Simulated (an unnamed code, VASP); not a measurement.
# HfS2 in two plane-wave programs

Aim: how closely do two programs agree when they are given the same cell, functional and k mesh? The two relaxations start from unlike cells of this crystal (the structure described is the unnamed code's start), so only their ends are compared.

Main program and level: unnamed code; plane waves, with VASP 6.6.1 beside it; PBE, spin-orbit coupling.

## 1. Set-up

Symmetry: P-3m1, No. 164, trigonal system. The conventional cell has a = 3.593 Å, b = 3.593 Å, c = 5.946 Å, α = 90.00°, β = 90.00°, γ = 120.00°. Nearest to Hf lie 6 S at 2.53 Å. S has 3 Hf at 2.53 Å nearest. Farther neighbours and most contacts between anions are not listed.

Coordinates:

```xyz
3
Lattice="3.5928 0.0000 0.0000 -1.7964 3.1115 0.0000 0.0000 0.0000 5.9460" Properties=species:S:1:pos:R:3 pbc="T T T"
Hf    0.0000    0.0000    0.0000
S     1.7964    1.0372    4.4967
S     0.0000    2.0743    1.4493
```

## 2. VASP: relaxation of cell and atoms, PBE, spin-orbit coupling

The relaxed volume is the usual yardstick between codes: in a stiff, nearly cubic crystal its relative difference is about their pressure difference at one cell divided by the bulk modulus.

Lines of VASP's logs that name or quote its potential files are left out.

Input file INCAR:

```
SYSTEM = HfS2
PREC = Accurate
ENCUT = 500
EDIFF = 1E-07
NELM = 200
ISMEAR = 0
SIGMA = 0.01
LREAL = .FALSE.
ALGO = Normal
GGA = PE
LNONCOLLINEAR = .TRUE.
MAGMOM = 0 0 0 0 0 0 0 0 0
NBANDS = 34
GGA_COMPAT = .FALSE.
LASPH = .TRUE.
LSORBIT = .TRUE.
LMAXMIX = 4
LORBIT = 11
LWAVE = .FALSE.
LCHARG = .FALSE.
ISIF = 3
IBRION = 2
NSW = 80
EDIFFG = -0.005
NELMIN = 4
EFERMI = MIDGAP
KPAR = 2
```

Input file POSCAR:

```
HfS2
1.0
    3.6428995576      0.0000000000      0.0000000000
   -1.8214497788      3.1548434867      0.0000000000
    0.0000000000      0.0000000000      6.6632639940
Hf S
1 2
Direct
    0.0000000000      0.0000000000      0.0000000000
    0.6666666667      0.3333333333      0.7831793814
    0.3333333333      0.6666666667      0.2168207868
```

Input file KPOINTS:

```
Automatic mesh
0
Gamma
9 9 4
0 0 0
```

PAW data sets: Hf_pv and S (PBE family, release 64).

On the command line:

```console
$ mpirun -np 2 vasp_ncl
```

Numbers of over 12 decimals in the logs are rounded to 6 here.

Log:

```text
[banner, memory and clock lines left out]
running    2 mpi-ranks, on    1 nodes
 distrk:  each k-point on    1 cores,    2 groups
 distr:  one band on    1 cores,    1 groups

 POSCAR found type information on POSCAR HfS
 POSCAR found :  2 types and       3 ions
 LDA part: xc-table for (Slater+PW92), standard interpolation
 POSCAR, INCAR and KPOINTS ok, starting setup
 FFT: planning ... GRIDC
 FFT: planning ... GRID_SOFT
 FFT: planning ... GRID
 WAVECAR not read
 entering main loop
       N       E                     dE             d eps       ncg     rms          rms(c)
DAV:   1     0.112661942456E+03    0.11266E+03   -0.10243E+04  3012   0.110E+03
DAV:   2    -0.167390821331E+02   -0.12940E+03   -0.12368E+03  3752   0.265E+02
DAV:   3    -0.252772446606E+02   -0.85382E+01   -0.84583E+01  3744   0.571E+01
DAV:   4    -0.254615582617E+02   -0.18431E+00   -0.18400E+00  3932   0.962E+00
DAV:   5    -0.254656632702E+02   -0.41050E-02   -0.41035E-02  3842   0.140E+00    0.548E+01
DAV:   6    -0.236754133397E+02    0.17902E+01   -0.38099E+00  3302   0.108E+01    0.381E+01
DAV:   7    -0.235840736799E+02    0.91340E-01   -0.91951E-01  3736   0.608E+00    0.187E+01
DAV:   8    -0.236126015102E+02   -0.28528E-01   -0.14386E-01  3866   0.202E+00    0.324E+00
DAV:   9    -0.235829708464E+02    0.29631E-01   -0.93037E-02  3348   0.176E+00    0.963E-01
DAV:  10    -0.235830207901E+02   -0.49944E-04   -0.15488E-02  3812   0.701E-01    0.481E-01
DAV:  11    -0.235830644673E+02   -0.43677E-04   -0.70618E-04  3548   0.158E-01    0.126E-01
DAV:  12    -0.235830931998E+02   -0.28733E-04   -0.30778E-05  3772   0.391E-02    0.656E-02
DAV:  13    -0.235831100089E+02   -0.16809E-04   -0.18403E-05  3200   0.278E-02    0.590E-02
DAV:  14    -0.235831126553E+02   -0.26464E-05   -0.11587E-05  3686   0.198E-02    0.117E-02
DAV:  15    -0.235831144192E+02   -0.17639E-05   -0.21788E-06  3296   0.105E-02    0.612E-03
DAV:  16    -0.235831145671E+02   -0.14793E-06   -0.14479E-07  3258   0.245E-03    0.315E-03
DAV:  17    -0.235831146246E+02   -0.57527E-07   -0.10978E-08  2164   0.695E-04
   1 F= -.23583115E+02 E0= -.23583115E+02  d E =-.235831E+02  mag=    -0.0000     0.0000     0.0000
 curvature:   0.00 expect dE= 0.000E+00 dE for cont linesearch  0.000E+00
 trial: gam= 0.00000 g(F)=  0.189E-07 g(S)=  0.102E-04 ort = 0.000E+00 (trialstep = 0.100E+01)
 search vector abs. value=  0.103E-04
 bond charge predicted
       N       E                     dE             d eps       ncg     rms          rms(c)
DAV:   1    -0.235831503781E+02   -0.35811E-04   -0.91100E-04  3382   0.206E-01    0.106E-01
DAV:   2    -0.235831251560E+02    0.25222E-04   -0.62625E-05  3374   0.483E-02    0.280E-02
DAV:   3    -0.235831166203E+02    0.85357E-05   -0.97439E-06  3392   0.202E-02    0.182E-02
DAV:   4    -0.235831148663E+02    0.17540E-05   -0.19872E-06  3784   0.939E-03    0.117E-02
DAV:   5    -0.235831142092E+02    0.65712E-06   -0.34165E-07  3632   0.383E-03    0.109E-02
DAV:   6    -0.235831132999E+02    0.90925E-06   -0.26927E-07  3474   0.325E-03    0.143E-03
DAV:   7    -0.235831132826E+02    0.17320E-07   -0.15857E-08  1704   0.794E-04
   2 F= -.23583113E+02 E0= -.23583113E+02  d E =0.134204E-05  mag=    -0.0000     0.0000    -0.0000
 trial-energy change:    0.000001  1 .order   -0.000000   -0.000010    0.000010
 step:   0.3993(harm=  0.5104)  dis= 0.00001  next Energy=   -23.583117 (dE=-0.195E-05)
 bond charge predicted
       N       E                     dE             d eps       ncg     rms          rms(c)
DAV:   1    -0.235831283902E+02   -0.15090E-04   -0.32995E-04  3348   0.124E-01    0.642E-02
DAV:   2    -0.235831191021E+02    0.92881E-05   -0.22607E-05  3318   0.290E-02    0.169E-02
DAV:   3    -0.235831162849E+02    0.28172E-05   -0.35223E-06  3404   0.122E-02    0.111E-02
DAV:   4    -0.235831159714E+02    0.31347E-06   -0.71240E-07  3756   0.562E-03    0.710E-03
DAV:   5    -0.235831160199E+02   -0.48459E-07   -0.11007E-07  2782   0.227E-03
   3 F= -.23583116E+02 E0= -.23583116E+02  d E =-.139526E-05  mag=    -0.0000     0.0000     0.0000
 curvature:  -0.24 expect dE=-0.289E-06 dE for cont linesearch -0.940E-08
 trial: gam= 0.17802 g(F)=  0.915E-06 g(S)=  0.280E-06 ort =-0.631E-06 (trialstep = 0.880E+00)
 search vector abs. value=  0.130E-05
 reached required accuracy - stopping structural energy minimisation
```

Parts of OUTCAR (step 2):

```text
ion  position               nearest neighbor table
   1  0.000  0.000  0.000-   2 2.55   2 2.55   2 2.55   3 2.55   3 2.55   3 2.55
   2  0.667  0.333  0.783-   1 2.55   1 2.55   1 2.55
   3  0.333  0.667  0.217-   1 2.55   1 2.55   1 2.55

  LATTYP: Found a hexagonal cell.
 ALAT       =     3.6428995576
 C/A-ratio  =     1.8291099957

 Subroutine GETGRP returns: Found 12 space group operations
 (whereof 12 operations were pure point group operations)

The static configuration has the point symmetry D_3d.

 Found     43 irreducible k-points:

   k-points           NKPTS =     43   k-points in BZ     NKDIM =     43   number of bands    NBANDS=     34

   dimension x,y,z NGX =    28 NGY =   28 NGZ =   50
   dimension x,y,z NGXF=    56 NGYF=   56 NGZF=  100

   ENCUT  =  500.0 eV  36.75 Ry    6.06 a.u.   6.64  6.64 12.15*2*pi/ulx,y,z

   NELECT =      22.0000    total number of electrons

 k-points in reciprocal lattice and weights: Automatic mesh
   0.00000000  0.00000000  0.00000000       0.003
   0.11111111 -0.00000000  0.00000000       0.019
   0.22222222 -0.00000000  0.00000000       0.019
   0.33333333 -0.00000000  0.00000000       0.019
   0.44444444 -0.00000000  0.00000000       0.019
   0.11111111  0.11111111  0.00000000       0.019
   0.22222222  0.11111111  0.00000000       0.037
   0.33333333  0.11111111  0.00000000       0.037
   0.44444444  0.11111111  0.00000000       0.019
[...]
0.33333333  0.22222222  0.50000000       0.037
   0.33333333  0.33333333  0.50000000       0.006

 average (electrostatic) potential at core
       1 -40.5378       2 -88.3755       3 -88.3756

 E-fermi :   2.6222

 k-point     1 :       0.0000    0.0000    0.0000
  band No.  band energies     occupation
    ...
     18       1.5376      1.00000
     19       1.9123      1.00000
     20       1.9123      1.00000
     21       2.0302      1.00000
     22       2.0302      1.00000
     23       3.9912      0.00000
     24       3.9912      0.00000
     25       4.0332      0.00000
     26       4.0332      0.00000
     27       4.7055      0.00000
    ...

 k-point     2 :       0.1111   -0.0000    0.0000
  band No.  band energies     occupation
    ...
     18       1.1292      1.00000
     19       1.6257      1.00000
     20       1.6257      1.00000
     21       1.7444      1.00000
     22       1.7444      1.00000
     23       4.0236      0.00000
     24       4.0236      0.00000
     25       4.4123      0.00000
     26       4.4123      0.00000
     27       4.9350      0.00000
    ...

 k-point     3 :       0.2222   -0.0000    0.0000
  band No.  band energies     occupation
    ...
     18      -0.2035      1.00000
     19       1.1593      1.00000
     20       1.1593      1.00000
     21       1.6753      1.00000
     22       1.6753      1.00000
     23       3.7571      0.00000
     24       3.7571      0.00000
     25       5.0851      0.00000
     26       5.0851      0.00000
     27       5.4306      0.00000
    ...

  Total       -0.0025922     -0.0025922      0.0019904      0.0000000      0.0000000      0.0000000
  in kB       -0.0542176     -0.0542176      0.0416319      0.0000000      0.0000000      0.0000000
  external PRESSURE =      -0.0222678 kB  Pullay stress =       0.0000000 kB

  energy-cutoff  :      500.00
  volume of cell :       76.60
      direct lattice vectors                 reciprocal lattice vectors
     3.643198079  0.000000000  0.000000000     0.274484115  0.158473481  0.000000000
    -1.821599039  3.155102014  0.000000000    -0.000000000  0.316946963  0.000000000
     0.000000000  0.000000000  6.664018291     0.000000000  0.000000000  0.150059612

 POSITION                                       TOTAL-FORCE (eV/Angst)
 -----------------------------------------------------------------------------------
      0.00000      0.00000      0.00000        -0.000000     -0.000000      0.000000
      1.82160      1.05170      5.21911         0.000000     -0.000000      0.003079
     -0.00000      2.10340      1.44491        -0.000000      0.000000     -0.003079
 -----------------------------------------------------------------------------------
    total drift:                               -0.000000      0.000000     -0.000647

  FREE ENERGIE OF THE ION-ELECTRON SYSTEM (eV)
  ---------------------------------------------------
  free  energy   TOTEN  =       -23.5831160199 eV

  energy  without entropy=      -23.5831160199  energy(sigma->0) =      -23.58311602

 reached required accuracy - stopping structural energy minimisation

 Spin-Orbit-Coupling matrix elements
 Ion:    1  E_soc:     -1.2862922
 Ion:    2  E_soc:     -0.0030438
 Ion:    3  E_soc:     -0.0030438

 total charge
# of ion       s       p       d       tot
------------------------------------------
    1        0.309   6.569   1.424   8.302
    2        1.341   2.426   0.000   3.767
    3        1.341   2.426   0.000   3.767
--------------------------------------------------
tot          2.991  11.421   1.424  15.837

 magnetization (x)
# of ion       s       p       d       tot
------------------------------------------
    1       -0.000   0.000   0.000  -0.000
    2        0.000   0.000   0.000   0.000
    3        0.000   0.000   0.000   0.000
--------------------------------------------------
tot          0.000   0.000   0.000   0.000

 magnetization (y)
# of ion       s       p       d       tot
------------------------------------------
    1        0.000   0.000   0.000   0.000
    2       -0.000   0.000   0.000  -0.000
    3        0.000   0.000   0.000   0.000
--------------------------------------------------
tot         -0.000   0.000   0.000  -0.000

 magnetization (z)
# of ion       s       p       d       tot
------------------------------------------
    1        0.000   0.000   0.000   0.000
    2        0.000   0.000   0.000   0.000
    3        0.000   0.000   0.000   0.000
--------------------------------------------------
tot          0.000   0.000   0.000   0.000

[... 3 further parts left out ...]
```

Harder data sets than Hf_pv exist (the GW ones), and pressures, volumes and forces can shift noticeably with them.

(Part 1 of 2 ends here.)

[Lines on the potential files, build, host, timing and source positions are cut from VASP's logs without a mark.]

[Logs are printed without paths, hosts, clocks, repeated set-up lines and the standing remarks that a program may print on its own settings, such as how far it seeks lower states.]

[Hosts, paths, dates, database ids (printed as entryN), source tags and the programs' standing remarks are cut or masked in the printed files.]

[VASP runs that did not converge can be left out without a line of their own.]
